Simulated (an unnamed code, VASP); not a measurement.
MgPd: VASP beside the unnamed code

INCAR

```
PREC = Accurate
ENCUT = 600
EDIFF = 1E-6
ISMEAR = -1
SIGMA = 0.05
LREAL = F
LASPH = T
NELM = 100
ALGO = Fast
ISIF = 3
LWAVE = F
LCHARG = F
GGA = PE
IBRION = 2
NSW = 100
EDIFFG = -0.005
```

KPOINTS

```
Automatic mesh
0
Gamma
  10 10 10
```

The input POSCAR:

```
MgPd
1.0
    3.2015837161      0.0000000000      0.0000000000
    0.0000000000      3.2015837161      0.0000000000
    0.0000000000      0.0000000000      3.2015837161
Mg Pd
1 1
Direct
    0.0000000000      0.0000000000      0.0000000000
    0.5000000000      0.5000000000      0.5000000000
```

Input for the unnamed code:

```yaml
crystal:
  lattice:
    - [3.2015837161, 0.0, 0.0]
    - [0.0, 3.2015837161, 0.0]
    - [0.0, 0.0, 3.2015837161]
  atoms:
    - { symbol: Mg, position: [0.0, 0.0, 0.0] }
    - { symbol: Pd, position: [0.5, 0.5, 0.5] }
kpoints:
  mp_grid: { grid: [10, 10, 10] }
scf:
  occupations: { method: fermi_dirac, width: 0.05 }
hamiltonian:
  xc: pbe
  pseudopotentials: { kind: all_electron, lapw: { basis_error: 0.001 } }
output:
  forces: true
  stress: true
relax:
  f_tol: 0.005
  max_steps: 80
  cell: {}
```

Alike in both runs: task relaxation of cell and atoms; functional PBE; k mesh 10 × 10 × 10; occupations fermi-dirac, width 0.05 eV; no spin polarisation.

```csv
,VASP,unnamed code
version,VASP 6.6.1,unnamed code
potentials or method,"VASP PAW PBE potentials, release 64 (Mg, Pd)","all-electron LAPW, scalar-relativistic"
plane-wave cutoff (eV),600,see its input
```

|  | VASP | unnamed code | unnamed code less VASP |
| --- | --- | --- | --- |
| relaxed volume (Å³/atom) | 16.16 | 16.18 | +0.022 |
| relaxed cell length with the largest relative difference (Å) | 3.185 | 3.187 | +0.0015 |
| energy change over the relaxation (meV/atom) | -1 | -1 | +0.2 |

The unnamed code ran all-electron here, so the differences hold the error of VASP's frozen core and of both bases.

Cost of the runs:

- unnamed code: 12 s of wall time on 1 thread of an Intel Xeon 6975P-C (Granite Rapids), started by `dft run input.yaml --threads 1 --pin off --max-ram 2048MiB --backend cpu --events-out ev --progress --plain --runs-dir out`.

Each run was timed once on a shared host, so it is rough. The unnamed code's time covers its whole relaxation, of 4 steps. The unnamed code was a development build.
